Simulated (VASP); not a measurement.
# LaMg (Pm-3m) in VASP: a series of runs, part 3 of 3

VASP 6.6.1. Earlier steps stand in the parts before.

### 5 Relaxation of cell and atoms, PBE

This run uses another cell than the first one, of 31.17 Å³/atom, 1.031 times its volume.

Contents of INCAR:

```
SYSTEM = LaMg
ALGO     = Normal         ! electronic algorithm
EDIFF    = 1E-6           ! SCF threshold, eV
EDIFFG   = -0.005         ! ionic threshold
ENCUT    = 600            ! plane-wave cutoff, eV
GGA      = PE             ! functional
IBRION   = 2              ! ionic algorithm
ISIF     = 3              ! what is computed and relaxed
ISMEAR   = 0              ! smearing method
LASPH    = .True.         ! aspherical terms in the spheres
LCHARG   = .False.        ! write CHGCAR
LREAL    = .False.        ! projectors in reciprocal space
LWAVE    = .False.        ! write WAVECAR
NELM     = 100            ! most SCF steps
NSW      = 100            ! ionic steps
PREC     = Accurate       ! precision mode
SIGMA    = 0.1            ! smearing width, eV
```

Contents of KPOINTS:

```
k-points
0
Gamma
  10 10 10
  0 0 0
```

Contents of POSCAR:

```
LaMg
1.0
    3.9650000000      0.0000000000      0.0000000000
    0.0000000000      3.9650000000      0.0000000000
    0.0000000000      0.0000000000      3.9650000000
La Mg
1 1
Direct
    0.5000000000      0.5000000000      0.5000000000
    0.0000000000      0.0000000000      0.0000000000
```

Potentials or basis: VASP PAW PBE potentials, release 64 (La, Mg).

Started as:

```
> cat potpaw_PBE.64/La/POTCAR potpaw_PBE.64/Mg/POTCAR > POTCAR
> mpirun -np 1 vasp_std > vasp.out
```

OUTCAR:

```text
SYSTEM = LaMg
   EDIFF = 1E-6
   EDIFFG = -0.005
   ENCUT = 600
   GGA = PE
   IBRION = 2
   ISIF = 3
   ISMEAR = 0
   LASPH = .True.
   LREAL = .False.
   NELM = 100
   NSW = 100
   PREC = Accurate

 ion  position               nearest neighbor table
   1  0.500  0.500  0.500-   2 3.43   2 3.43   2 3.43   2 3.43   2 3.43   2 3.43   2 3.43   2 3.43

   2  0.000  0.000  0.000-   1 3.43   1 3.43   1 3.43   1 3.43   1 3.43   1 3.43   1 3.43   1 3.43

  LATTYP: Found a simple cubic cell.
 ALAT       =     3.9650000000

  Lattice vectors:

 A1 = (   3.9650000000,   0.0000000000,   0.0000000000)
 A2 = (   0.0000000000,   3.9650000000,   0.0000000000)
 A3 = (   0.0000000000,   0.0000000000,   3.9650000000)

Analysis of symmetry for initial positions (statically):
=====================================================================
 Subroutine PRICEL returns:
 Original cell was already a primitive cell.

 Routine SETGRP: Setting up the symmetry group for a
 simple cubic supercell.

 Subroutine GETGRP returns: Found 48 space group operations
 (whereof 48 operations were pure point group operations)
 out of a pool of 48 trial point group operations.

The static configuration has the point symmetry O_h .

Analysis of symmetry for dynamics (positions and initial velocities):
=====================================================================
 Subroutine PRICEL returns:
 Original cell was already a primitive cell.

 Routine SETGRP: Setting up the symmetry group for a
 simple cubic supercell.

 Subroutine GETGRP returns: Found 48 space group operations
 (whereof 48 operations were pure point group operations)
 out of a pool of 48 trial point group operations.

The dynamic configuration has the point symmetry O_h .

 Subroutine INISYM returns: Found 48 space group operations
 (whereof 48 operations are pure point group operations),
 and found     1 'primitive' translations

----------------------------------------------------------------------------------------

                                     Primitive cell

  volume of cell :      62.3347

  direct lattice vectors                    reciprocal lattice vectors
     3.965000000  0.000000000  0.000000000     0.252206810  0.000000000  0.000000000
     0.000000000  3.965000000  0.000000000     0.000000000  0.252206810  0.000000000
     0.000000000  0.000000000  3.965000000     0.000000000  0.000000000  0.252206810

  length of vectors
     3.965000000  3.965000000  3.965000000     0.252206810  0.252206810  0.252206810

  position of ions in fractional coordinates (direct lattice)
     0.500000000  0.500000000  0.500000000
     0.000000000  0.000000000  0.000000000

  ion indices of the primitive-cell ions
   primitive index   ion index
                 1           1
                 2           2
[... 110 lines left out ...]
   NGX = 15   NGY = 15   NGZ = 15

--------------------------------------- Ionic step        1  -------------------------------------------

 number of electron      12.9999999 magnetization

 Free energy of the ion-electron system (eV)
  ---------------------------------------------------
  ext. energy  EPLUGINS =         0.00000000
  ---------------------------------------------------
  free energy    TOTEN  =        -6.64091949 eV

  energy without entropy =       -6.63221175  energy(sigma->0) =       -6.63656562

------------------------ aborting loop because EDIFF is reached ----------------------------------------

  FORCE on cell =-STRESS in cart. coord.  units (eV):
  Direction    XX          YY          ZZ          XY          YZ          ZX
  --------------------------------------------------------------------------------------
  -------------------------------------------------------------------------------------
  Total       -0.0331357     -0.0331357     -0.0331357     -0.0000000      0.0000000     -0.0000000
  in kB       -0.8516805     -0.8516805     -0.8516805     -0.0000000      0.0000000     -0.0000000
  external PRESSURE =      -0.8516805 kB  Pullay stress =       0.0000000 kB

 VOLUME and BASIS-vectors are now :
 -----------------------------------------------------------------------------
  energy-cutoff  :      600.00
  volume of cell :       62.33
      direct lattice vectors                 reciprocal lattice vectors
     3.965000000  0.000000000  0.000000000     0.252206810  0.000000000  0.000000000
     0.000000000  3.965000000  0.000000000     0.000000000  0.252206810  0.000000000
     0.000000000  0.000000000  3.965000000     0.000000000  0.000000000  0.252206810

 POSITION                                       TOTAL-FORCE (eV/Angst)
 -----------------------------------------------------------------------------------
      1.98250      1.98250      1.98250         0.000000      0.000000      0.000000
      0.00000      0.00000      0.00000         0.000000      0.000000      0.000000
 -----------------------------------------------------------------------------------
    total drift:                                0.000000     -0.000000     -0.000000

  FREE ENERGIE OF THE ION-ELECTRON SYSTEM (eV)
  ---------------------------------------------------
  free  energy   TOTEN  =        -6.6409194938 eV

  energy  without entropy=       -6.6322117515  energy(sigma->0) =       -6.63656562

--------------------------------------- Ionic step        2  -------------------------------------------

 number of electron      13.0000000 magnetization

 Free energy of the ion-electron system (eV)
  ---------------------------------------------------
  ext. energy  EPLUGINS =         0.00000000
  ---------------------------------------------------
  free energy    TOTEN  =        -6.64096303 eV

  energy without entropy =       -6.63235700  energy(sigma->0) =       -6.63666002

 E-fermi :   5.4998     XC(G=0):  -9.0311

 val. band max:        5.4673388311   @ k =   0.3000   0.1000   0.1000
 cond. band min:       5.5719791120   @ k =   0.3000   0.2000   0.1000
 fundamental gap:      0.1046402809
 Fermi energy:         5.4997824227

 k-point     1 :       0.0000    0.0000    0.0000
  band No.  band energies     occupation
      1     -27.4414      2.00000
      2     -10.9242      2.00000
      3     -10.9242      2.00000
      4     -10.9242      2.00000
      5       0.6883      2.00000
      6       4.9277      2.00000
      7       4.9277      2.00000
      8       7.1235      0.00000
      9       7.1236      0.00000
     10       7.1239      0.00000
[... 287 lines left out ...]
 k-point    24 :       0.3000    0.1000    0.1000
  band No.  band energies     occupation
      1     -27.4123      2.00000
      2     -11.2434      2.00000
      3     -10.9397      2.00000
      4     -10.9340      2.00000
      5       1.9983      2.00000
      6       4.8735      2.00000
      7       5.4673      1.35364
      8       6.6167      0.00000
      9       6.7693      0.00000
     10       7.0770      0.00000

 [... further k-points ...]

------------------------ aborting loop because EDIFF is reached ----------------------------------------

  FORCE on cell =-STRESS in cart. coord.  units (eV):
  Direction    XX          YY          ZZ          XY          YZ          ZX
  --------------------------------------------------------------------------------------
  -------------------------------------------------------------------------------------
  Total       -0.0000799     -0.0000799     -0.0000799      0.0000000      0.0000000      0.0000000
  in kB       -0.0020579     -0.0020579     -0.0020579      0.0000000      0.0000000      0.0000000
  external PRESSURE =      -0.0020579 kB  Pullay stress =       0.0000000 kB

 VOLUME and BASIS-vectors are now :
 -----------------------------------------------------------------------------
  energy-cutoff  :      600.00
  volume of cell :       62.19
      direct lattice vectors                 reciprocal lattice vectors
     3.961830870  0.000000000 -0.000000000     0.252408554  0.000000000 -0.000000000
    -0.000000000  3.961830870  0.000000000    -0.000000000  0.252408554 -0.000000000
     0.000000000  0.000000000  3.961830870     0.000000000 -0.000000000  0.252408554

 POSITION                                       TOTAL-FORCE (eV/Angst)
 -----------------------------------------------------------------------------------
      1.98092      1.98092      1.98092         0.000000      0.000000      0.000000
      0.00000      0.00000      0.00000        -0.000000     -0.000000      0.000000
 -----------------------------------------------------------------------------------
    total drift:                                0.000000     -0.000000     -0.000000

  FREE ENERGIE OF THE ION-ELECTRON SYSTEM (eV)
  ---------------------------------------------------
  free  energy   TOTEN  =        -6.6409630280 eV

  energy  without entropy=       -6.6323570041  energy(sigma->0) =       -6.63666002

 reached required accuracy - stopping structural energy minimisation
```

Run time: 27 s. Hardware: 1 thread of Intel Xeon 6975P-C (Granite Rapids), shared host; peak memory 0.23 GiB.

Results:

- Free energy: -6.6410 eV
- Relaxed volume: 31.09 Å³/atom
- Relaxed cell: a = 3.962 Å, b = 3.962 Å, c = 3.962 Å, α = 90.00°, β = 90.00°, γ = 90.00°
- Space group after relaxing (to 0.05 Å): Pm-3m (No. 221)
- Energy gained by relaxing: 0.0 meV/atom
- Ionic steps: 2
- Pressure after relaxing: 0.0 GPa
- Band gap on the k mesh: none (metal or under the smearing width)

Final structure:
```xyz
2
Lattice="3.9618 0.0000 0.0000 0.0000 3.9618 0.0000 0.0000 0.0000 3.9618" Properties=species:S:1:pos:R:3 pbc="T T T"
La    1.9809    1.9809    1.9809
Mg    0.0000    0.0000    0.0000
```

The run has no spin-orbit coupling, so splittings on La are missing.

### 6 Overview

| task | cell | cutoff (eV) | gap on the mesh (eV) | pressure (GPa) |
| --- | --- | --- | --- | --- |
| single point | Pm-3m, 30.23 Å³/atom | 520 | none | 1.0 |
| single point | the database's cell and atoms | 520 | none | -0.1 |
| single point | Pm-3m, 31.17 Å³/atom | 520 | none | -0.1 |
| relaxation of cell and atoms | relaxed | 600 | none | 0.0 |

Alike in all rows: level PBE; potentials or basis VASP PAW PBE potentials, release 64 (La, Mg); no spin polarisation; k mesh 10 × 10 × 10; smearing gaussian 0.1 eV.

Total energies depend on the potentials used, so only differences within one code and one set of settings carry meaning.
